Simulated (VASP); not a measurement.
# TlNi2S2 (I4/mmm) in VASP: further runs

The runs below take TlNi2S2 through single point, with LDA.

All numbers are computed with VASP 6.6.1; they aren't measurements. Logs are shortened: lines on timing, memory, paths and dates and some standing lists are left out, and cuts for length are marked.

### Step 1. The cell of the first run

It takes space group I4/mmm (No. 139, tetragonal). The conventional cell has a = 3.777 Å, b = 3.777 Å, c = 11.939 Å, α = 90.00°, β = 90.00°, γ = 90.00°. Within 4.3 Å of Tl (site symmetry 4/mmm) lie 10 S at 3.27 to 4.09 Å and 8 Ni at 3.53 Å and 4 Tl at 3.78 Å. Ni (site symmetry -4m2) has 4 S at 2.19 Å and 4 Ni at 2.67 Å within 2.9 Å. Within 2.9 Å of S (site symmetry 4mm) lie 4 Ni at 2.19 Å.

### Step 2. Single point, LDA

INCAR

```
  ALGO = Normal
  EDIFF = 1E-7
  ENCUT = 520
  ISIF = 2
  ISMEAR = 0
  LASPH = True
  LCHARG = True
  LELF = True
  LREAL = False
  LVHAR = True
  LWAVE = False
  NBANDS = 30
  NELM = 60
  PREC = Accurate
  SIGMA = 0.1
```

KPOINTS

```
k-points
0
Gamma
  2 2 2
```

POSCAR

```
TlNi2S2
1.0
   -1.8885209486      1.8885209486      5.9695962379
    1.8885209486     -1.8885209486      5.9695962379
    1.8885209486      1.8885209486     -5.9695962379
Tl Ni S
1 2 2
Direct
    0.0000000000      0.0000000000      0.0000000000
    0.7500000000      0.2500000000      0.5000000000
    0.2500000000      0.7500000000      0.5000000000
    0.3426400651      0.3426400651      0.0000000000
    0.6573599349      0.6573599349      0.0000000000
```

Potentials or basis: VASP PAW LDA potentials, release 64 (Tl_d, Ni, S).

Command:

```bash
$ cat potpaw_LDA.64/Tl_d/POTCAR potpaw_LDA.64/Ni/POTCAR potpaw_LDA.64/S/POTCAR > POTCAR
$ mpirun -np 1 vasp_std > vasp.out
```

OUTCAR:

```text
EDIFF = 1E-7
   ENCUT = 520
   ISIF = 2
   ISMEAR = 0
   LASPH = True
   LREAL = False
   NELM = 60
   PREC = Accurate

 ion  position               nearest neighbor table
   1  0.000  0.000  0.000-   5 3.27   5 3.27   5 3.27   4 3.27   5 3.27   4 3.27   4 3.27   4 3.27
                             2 3.53   3 3.53   2 3.53   3 3.53   2 3.53   2 3.53   3 3.53   3 3.53
   2  0.750  0.250  0.500-   4 2.19   5 2.19   4 2.19   5 2.19   3 2.67   3 2.67   3 2.67   3 2.67
                             1 3.53   1 3.53   1 3.53   1 3.53
   3  0.250  0.750  0.500-   4 2.19   5 2.19   4 2.19   5 2.19   2 2.67   2 2.67   2 2.67   2 2.67
                             1 3.53   1 3.53   1 3.53   1 3.53
   4  0.343  0.343  0.000-   3 2.19   2 2.19   2 2.19   3 2.19   1 3.27   1 3.27   1 3.27   1 3.27

   5  0.657  0.657  0.000-   3 2.19   2 2.19   2 2.19   3 2.19   1 3.27   1 3.27   1 3.27   1 3.27

  LATTYP: Found a body centered tetragonal cell.
 ALAT       =     3.7770418972
 C/A-ratio  =     3.1609902142

  Lattice vectors:

 A1 = (  -1.8885209486,   1.8885209486,   5.9695962379)
 A2 = (   1.8885209486,  -1.8885209486,   5.9695962379)
 A3 = (   1.8885209486,   1.8885209486,  -5.9695962379)

Analysis of symmetry for initial positions (statically):
=====================================================================
 Subroutine PRICEL returns:
 Original cell was already a primitive cell.

 Routine SETGRP: Setting up the symmetry group for a
 body centered tetragonal supercell.

 Subroutine GETGRP returns: Found 16 space group operations
 (whereof 16 operations were pure point group operations)
 out of a pool of 16 trial point group operations.

The static configuration has the point symmetry D_4h.

Analysis of symmetry for dynamics (positions and initial velocities):
=====================================================================
 Subroutine PRICEL returns:
 Original cell was already a primitive cell.

 Routine SETGRP: Setting up the symmetry group for a
 body centered tetragonal supercell.

 Subroutine GETGRP returns: Found 16 space group operations
 (whereof 16 operations were pure point group operations)
 out of a pool of 16 trial point group operations.

The dynamic configuration has the point symmetry D_4h.

 Subroutine INISYM returns: Found 16 space group operations
 (whereof 16 operations are pure point group operations),
 and found     1 'primitive' translations

----------------------------------------------------------------------------------------

                                     Primitive cell

  volume of cell :      85.1625

  direct lattice vectors                    reciprocal lattice vectors
    -1.888520949  1.888520949  5.969596238     0.000000000  0.264757455  0.083757758
     1.888520949 -1.888520949  5.969596238     0.264757455  0.000000000  0.083757758
     1.888520949  1.888520949 -5.969596238     0.264757455  0.264757455  0.000000000

  length of vectors
     6.539809018  6.539809018  6.539809018     0.277690245  0.277690245  0.374423584

  position of ions in fractional coordinates (direct lattice)
     0.000000000  0.000000000  0.000000000
     0.750000000  0.250000000  0.500000000
     0.250000000  0.750000000  0.500000000
     0.342640065  0.342640065  0.000000000
     0.657359935  0.657359935  0.000000000

  ion indices of the primitive-cell ions
   primitive index   ion index
                 1           1
                 2           2
                 3           3
                 4           4
                 5           5

----------------------------------------------------------------------------------------

 KPOINTS: k-points

Automatic generation of k-mesh.
 Grid dimensions read from file:
 generate k-points for:    2    2    2

 Generating k-lattice:

  Cartesian coordinates                     Fractional coordinates (reciprocal lattice)
     0.000000000  0.132378727  0.041878879     0.500000000  0.000000000  0.000000000
     0.132378727  0.000000000  0.041878879     0.000000000  0.500000000  0.000000000
     0.132378727  0.132378727  0.000000000     0.000000000  0.000000000  0.500000000

  Length of vectors
     0.138845122  0.138845122  0.187211792

  Shift w.r.t. Gamma in fractional coordinates (k-lattice)
     0.000000000  0.000000000  0.000000000

 Subroutine IBZKPT returns following result:
 ===========================================

 Found      4 irreducible k-points:

 Following reciprocal coordinates:
            Coordinates               Weight
  0.000000  0.000000  0.000000      1.000000
  0.500000  0.000000  0.000000      4.000000
  0.500000  0.500000  0.000000      2.000000
  0.500000  0.500000  0.500000      1.000000
   k-points           NKPTS =      4   k-points in BZ     NKDIM =      4   number of bands    NBANDS=     30
   number of dos      NEDOS =    301   number of ions     NIONS =      5
   total plane-waves  NPLWV = 125000
   dimension x,y,z NGX =    50 NGY =   50 NGZ =   50
   dimension x,y,z NGXF=   100 NGYF=  100 NGZF=  100
   ions per type =               1   2   2
   NGX,Y,Z   is equivalent  to a cutoff of  12.71, 12.71, 12.71 a.u.
   NGXF,Y,Z  is equivalent  to a cutoff of  25.42, 25.42, 25.42 a.u.
 SYSTEM =  unknown system
   PREC   = accura    normal or accurate (medium, high low for compatibility)
   ISTART =      0    job   : 0-new  1-cont  2-samecut
   ICHARG =      2    charge: 1-file 2-atom 10-const
   ISPIN  =      1    spin polarized calculation?
   LNONCOLLINEAR =      F non collinear calculations
   LSORBIT =      F    spin-orbit coupling
   LASPH  =      T    aspherical Exc in radial PAW
   ENCUT  =  520.0 eV  38.22 Ry    6.18 a.u.  12.16 12.16 12.16*2*pi/ulx,y,z
   NELM   =     60;   NELMIN=  2; NELMDL= -5     # of ELM steps
   EDIFF  = 0.1E-06   stopping-criterion for ELM
   LREAL  =      F    real-space projection
   EDIFFG = 0.1E-05   stopping-criterion for IOM
   NSW    =      0    number of steps for IOM
   IBRION =     -1    ionic relax: 0-MD 1-quasi-New 2-CG
   NFREE  =      0    steps in history (QN), initial steepest desc. (CG)
   ISIF   =      2    stress and relaxation
   ISYM   =      2    0-nonsym 1-usesym 2-fastsym
   POTIM  = 0.5000    time-step for ionic-motion
   TEBEG  =    0.0;   TEEND  =   0.0 temperature during run
   PSTRESS=    0.0 pullay stress
   NELECT =      45.0000    total number of electrons
   NUPDOWN=      -1.0000    fix difference up-down
   EMIN   =  10.00;   EMAX   =-10.00  energy-range for DOS
   EFERMI =   0.00;   METHOD = LEGACY
   ISMEAR =     0;   SIGMA  =   0.10  broadening in eV -4-tet -1-fermi 0-gaus
   EFERMI_NEDOS =   21; number of points for ismear=-14 and -15
   IALGO  =     38    algorithm
   IMIX   =      4    mixing-type and parameters
     AMIX     =   0.40;   BMIX     =  1.00
     AMIX_MAG =   1.60;   BMIX_MAG =  1.00
  volume/ion in A,a.u.               =      17.03       114.94
  Fermi-wavevector in a.u.,A,eV,Ry     =   1.323517  2.501084 23.833283  1.751697
  Thomas-Fermi vector in A             =   2.453119
   LORBIT       =      0    0 simple, 1 ext, 2 COOP (PROOUT), +10 PAW based schemes
   GGA     = CA    functional components
   LHFCALC =     F    Hartree Fock is set to
   AEXX    =    0.0000 exact exchange contribution
   IVDW    =     0    specifies the selected vdW correction
   LEPSILON=     F    determine dielectric tensor
   LRPA    =     F    only Hartree local field effects (RPA)
 non-spin polarized calculation
 Gauss-broadening in eV      SIGMA  =   0.10
  energy-cutoff  :      520.00
  volume of cell :       85.16
 maximum number of plane-waves:      2298
 NGX is ok and might be reduce to    50
   NGX = 25   NGY = 25   NGZ = 25

 number of electron      45.0000010 magnetization

 Free energy of the ion-electron system (eV)
  ---------------------------------------------------
  ext. energy  EPLUGINS =         0.00000000
  ---------------------------------------------------
  free energy    TOTEN  =       -27.18516153 eV

  energy without entropy =      -27.14048215  energy(sigma->0) =      -27.16282184

 E-fermi :   7.7710     XC(G=0): -11.2695

 val. band max:        7.7315730608   @ k =   0.5000   0.0000   0.0000
 cond. band min:       7.9999167063   @ k =   0.5000   0.5000   0.5000
 fundamental gap:      0.2683436455
 Fermi energy:         7.7709565714

 k-point     1 :       0.0000    0.0000    0.0000
  band No.  band energies     occupation
      1      -7.8785      2.00000
      2      -6.3220      2.00000
      3      -4.1411      2.00000
      4      -4.0530      2.00000
      5      -3.9353      2.00000
      6      -3.9353      2.00000
      7      -3.8596      2.00000
      8      -0.3744      2.00000
      9       1.6980      2.00000
     10       2.2386      2.00000
     11       2.2386      2.00000
     12       2.6413      2.00000
     13       2.6413      2.00000
     14       3.3750      2.00000
     15       3.8831      2.00000
     16       5.5725      2.00000
     17       5.7406      2.00000
     18       6.0308      2.00000
     19       6.2392      2.00000
     20       6.2392      2.00000
     21       6.5979      2.00000
     22       8.1140      0.00000
     23       8.1140      0.00000
     24       8.5503      0.00000
     25       9.1968      0.00000
     26      11.2898      0.00000
     27      12.2563      0.00000
     28      12.5737      0.00000
     29      12.5737      0.00000
     30      13.4215      0.00000

 k-point     2 :       0.5000    0.0000    0.0000
  band No.  band energies     occupation
      1      -6.7815      2.00000
      2      -6.7419      2.00000
      3      -4.0659      2.00000
      4      -3.9575      2.00000
      5      -3.9330      2.00000
      6      -3.9114      2.00000
      7      -3.8684      2.00000
      8      -0.2683      2.00000
      9       0.6274      2.00000
     10       2.1815      2.00000
     11       2.3974      2.00000
     12       2.4030      2.00000
     13       2.8231      2.00000
     14       3.4745      2.00000
     15       4.8646      2.00000
     16       4.9305      2.00000
     17       4.9552      2.00000
     18       5.2180      2.00000
     19       5.4503      2.00000
     20       5.7435      2.00000
     21       7.1596      2.00000
     22       7.7143      1.57708
     23       7.7316      1.42245
     24       8.0371      0.00017
     25       8.9567      0.00000
     26      11.1525      0.00000
     27      11.8762      0.00000
     28      12.4614      0.00000
     29      13.2430      0.00000
     30      14.4256      0.00000

 k-point     3 :       0.5000    0.5000    0.0000
  band No.  band energies     occupation
      1      -6.4418      2.00000
      2      -6.2708      2.00000
      3      -4.0740      2.00000
      4      -4.0500      2.00000
      5      -3.9709      2.00000
      6      -3.8926      2.00000
      7      -3.7628      2.00000
      8       0.1221      2.00000
      9       0.4477      2.00000
     10       2.1564      2.00000
     11       2.2050      2.00000
     12       2.6624      2.00000
     13       3.4613      2.00000
     14       3.5306      2.00000
     15       4.5714      2.00000
     16       4.7101      2.00000
     17       4.8825      2.00000
     18       5.2130      2.00000
     19       5.2874      2.00000
     20       5.6364      2.00000
     21       5.6365      2.00000
     22       5.9471      2.00000
     23       6.6624      2.00000
     24       6.7697      2.00000
     25       8.7153      0.00000
     26       9.8899      0.00000
     27       9.9839      0.00000
     28      13.3185      0.00000
     29      14.4951      0.00000
     30      16.2098      0.00000

 k-point     4 :       0.5000    0.5000    0.5000
  band No.  band energies     occupation
      1      -7.7192      2.00000
      2      -6.5752      2.00000
      3      -4.1426      2.00000
      4      -4.0362      2.00000
      5      -3.9356      2.00000
      6      -3.9356      2.00000
      7      -3.8593      2.00000
      8      -0.4335      2.00000
      9       1.7489      2.00000
     10       2.3810      2.00000
     11       2.3810      2.00000
     12       2.4855      2.00000
     13       2.4855      2.00000
     14       3.8816      2.00000
     15       4.0482      2.00000
     16       5.5769      2.00000
     17       5.7409      2.00000
     18       6.1389      2.00000
     19       6.1389      2.00000
     20       6.2511      2.00000
     21       6.5979      2.00000
     22       7.9999      0.00120
     23       8.4611      0.00000
     24       8.4611      0.00000
     25       8.7532      0.00000
     26      11.1493      0.00000
     27      11.3583      0.00000
     28      11.8821      0.00000
     29      11.8821      0.00000
     30      12.6979      0.00000

------------------------ aborting loop because EDIFF is reached ----------------------------------------

  FORCE on cell =-STRESS in cart. coord.  units (eV):
  Direction    XX          YY          ZZ          XY          YZ          ZX
  --------------------------------------------------------------------------------------
  -------------------------------------------------------------------------------------
  Total        0.0714710      0.0714710      0.0228495      0.0000000      0.0000000      0.0000000
  in kB        1.3445970      1.3445970      0.4298712      0.0000000      0.0000000      0.0000000
  external PRESSURE =       1.0396884 kB  Pullay stress =       0.0000000 kB

 VOLUME and BASIS-vectors are now :
 -----------------------------------------------------------------------------
  energy-cutoff  :      520.00
  volume of cell :       85.16
      direct lattice vectors                 reciprocal lattice vectors
    -1.888520949  1.888520949  5.969596238     0.000000000  0.264757455  0.083757758
     1.888520949 -1.888520949  5.969596238     0.264757455  0.000000000  0.083757758
     1.888520949  1.888520949 -5.969596238     0.264757455  0.264757455  0.000000000

 POSITION                                       TOTAL-FORCE (eV/Angst)
 -----------------------------------------------------------------------------------
      0.00000      0.00000      0.00000        -0.000000     -0.000000      0.000000
      0.00000      1.88852      2.98480        -0.000000     -0.000000      0.000000
      1.88852      0.00000      2.98480        -0.000000     -0.000000      0.000000
      0.00000      0.00000      4.09085         0.000000      0.000000      0.021756
      0.00000      0.00000      7.84835         0.000000      0.000000     -0.021756
 -----------------------------------------------------------------------------------
    total drift:                               -0.000000      0.000000      0.000000

  FREE ENERGIE OF THE ION-ELECTRON SYSTEM (eV)
  ---------------------------------------------------
  free  energy   TOTEN  =       -27.1851615298 eV

  energy  without entropy=      -27.1404821466  energy(sigma->0) =      -27.16282184
```

Wall time 37 s (1 thread of Intel Xeon Platinum 8375C at 2.90GHz (Ice Lake), shared host); peak memory 0.27 GiB.

Results:

* Free energy: -27.1852 eV
* Pressure: 0.1 GPa
* Largest force: 0.022 eV/Å

Forces on the atoms (eV/Å):
```
Tl   0.000  0.000  0.000
Ni   0.000  0.000  0.000
Ni   0.000  0.000  0.000
S    0.000  0.000  0.022
S    0.000  0.000 -0.022
```

Stress tensor (GPa, compression positive):
```
0.13 0.00 0.00
0.00 0.13 0.00
0.00 0.00 0.04
```

Caveat: the k points lie up to 1.18 Å⁻¹ apart; spin-orbit coupling is left out, which moves the levels of the heavy elements; the run has no spin polarisation.

### Step 3. Single point, LDA

This run uses another cell than the first one, of 16.71 Å³/atom, 0.981 times its volume.

INCAR

```
SYSTEM = TlNi2S2
  PREC = Accurate
  ENCUT = 520
  EDIFF = 1E-6
  ISMEAR = 0
  SIGMA = 0.1
  LREAL = .False.
  LASPH = .True.
  NELM = 60
  ALGO = Normal
  ISIF = 2
  LWAVE = .False.
  LCHARG = .False.
  NBANDS = 30
```

KPOINTS

```
Automatic mesh
0
Gamma
  12 12 12
  0 0 0
```

POSCAR

```
TlNi2S2
1.0
   -1.8326474420      1.8326474420      6.2172908514
    1.8326474420     -1.8326474420      6.2172908514
    1.8326474420      1.8326474420     -6.2172908514
Tl Ni S
1 2 2
Direct
    0.0000000000      0.0000000000      0.0000000000
    0.7500000000      0.2500000000      0.5000000000
    0.2500000000      0.7500000000      0.5000000000
    0.3471265855      0.3471265855      0.0000000000
    0.6528734145      0.6528734145      0.0000000000
```

Potentials or basis: VASP PAW LDA potentials, release 64 (Tl_d, Ni, S).

Command:

```bash
$ cat potpaw_LDA.64/Tl_d/POTCAR potpaw_LDA.64/Ni/POTCAR potpaw_LDA.64/S/POTCAR > POTCAR
$ mpirun -np 1 vasp_std > vasp.out
```

Run time: 17 min. Hardware: 1 thread of Intel Xeon Platinum 8375C at 2.90GHz (Ice Lake), shared host; peak memory 0.56 GiB.

The run converged. Its results:

```yaml
Free_energy: -27.4364 eV
Pressure: 0.1 GPa
Largest_force: 0.013 eV/Å
```

Forces on the atoms (eV/Å):
```
Tl   0.000  0.000  0.000
Ni   0.000  0.000  0.000
Ni   0.000  0.000  0.000
S    0.000  0.000  0.013
S    0.000  0.000 -0.013
```

Levels at points of the mesh, in eV from the Fermi level:
```csv
k point,band 20,band 21,band 22,band 23,band 24,band 25
"(0.00, 0.00, 0.00)",-1.16,-0.69,0.61,0.63,0.63,2.06
"(0.50, 0.00, 0.00)",-1.89,-0.47,0.33,0.35,0.52,1.68
"(0.50, 0.50, 0.00)",-1.79,-1.79,-1.61,-0.70,-0.49,1.21
"(0.50, 0.50, 0.50)",-1.26,-0.69,0.29,1.02,1.02,1.33
```

Caveat: spin-orbit coupling is left out, which moves the levels of the heavy elements; the run has no spin polarisation. Spin polarisation is off, so any magnetic state and its effect on volume and gap are missing.
